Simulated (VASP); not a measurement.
Input of a VASP 6.6.1 run:

The input POSCAR:

```
Na3Ca
1.0
    5.5881947861      0.0000000000      0.0000000000
    0.0000000000      5.5881947861      0.0000000000
    0.0000000000      0.0000000000      5.5881947861
Na Ca
3 1
Direct
    0.0000000000      0.5000000000      0.5000000000
    0.5000000000      0.0000000000      0.5000000000
    0.5000000000      0.5000000000      0.0000000000
    0.0000000000      0.0000000000      0.0000000000
```

File INCAR.step1:

```
SYSTEM = Na3Ca
PREC     = Accurate       ! precision mode
ENCUT    = 520            ! plane-wave cutoff, eV
ISMEAR   = 0              ! smearing method
SIGMA    = 0.1            ! smearing width, eV
LREAL    = .False.        ! projectors in reciprocal space
LASPH    = .True.         ! aspherical terms in the spheres
NELM     = 100            ! most SCF steps
NBANDS   = 24             ! bands
GGA      = PE             ! functional
ALGO     = Normal         ! electronic algorithm
EDIFF    = 1E-4           ! SCF threshold, eV
LWAVE    = .True.         ! write WAVECAR
LCHARG   = .False.        ! write CHGCAR
```

Contents of INCAR.step2:

```
SYSTEM = Na3Ca
PREC     = Accurate       ! precision mode
ENCUT    = 520            ! plane-wave cutoff, eV
EDIFF    = 1E-7           ! SCF threshold, eV
ISMEAR   = 0              ! smearing method
SIGMA    = 0.1            ! smearing width, eV
LREAL    = .False.        ! projectors in reciprocal space
LASPH    = .True.         ! aspherical terms in the spheres
NELM     = 100            ! most SCF steps
ALGO     = Normal         ! electronic algorithm
ISIF     = 2              ! what is computed and relaxed
LWAVE    = .False.        ! write WAVECAR
LCHARG   = .False.        ! write CHGCAR
METAGGA  = R2SCAN         ! meta-GGA
LMIXTAU  = .True.       
NBANDS   = 24             ! bands
ISTART   = 1
```

Contents of KPOINTS:

```
Automatic mesh
0
Gamma
  8 8 8
  0 0 0
```

Potentials or basis: VASP PAW PBE potentials, release 64 (Na_pv, Ca_sv).

Launch:

```bash
$ cat potpaw_PBE.64/Na_pv/POTCAR potpaw_PBE.64/Ca_sv/POTCAR > POTCAR
$ cp INCAR.step1 INCAR
$ mpirun -np 1 vasp_std > vasp.out
$ cp INCAR.step2 INCAR
$ mpirun -np 1 vasp_std > vasp.out
```

Task: Predict the band gap on the k mesh.

Result: None (metal or under the smearing width).

Task: Estimate the pressure.

Result: -0.9 GPa.

Caveat: the PAW data sets were made with another functional, which shifts forces and pressure a little.

Timing: the r2SCAN single point behind this (4 atoms in its input) took 10 min of wall time on one MPI rank of Intel Xeon Platinum 8488C (Sapphire Rapids). The host was shared, so the time is rough.
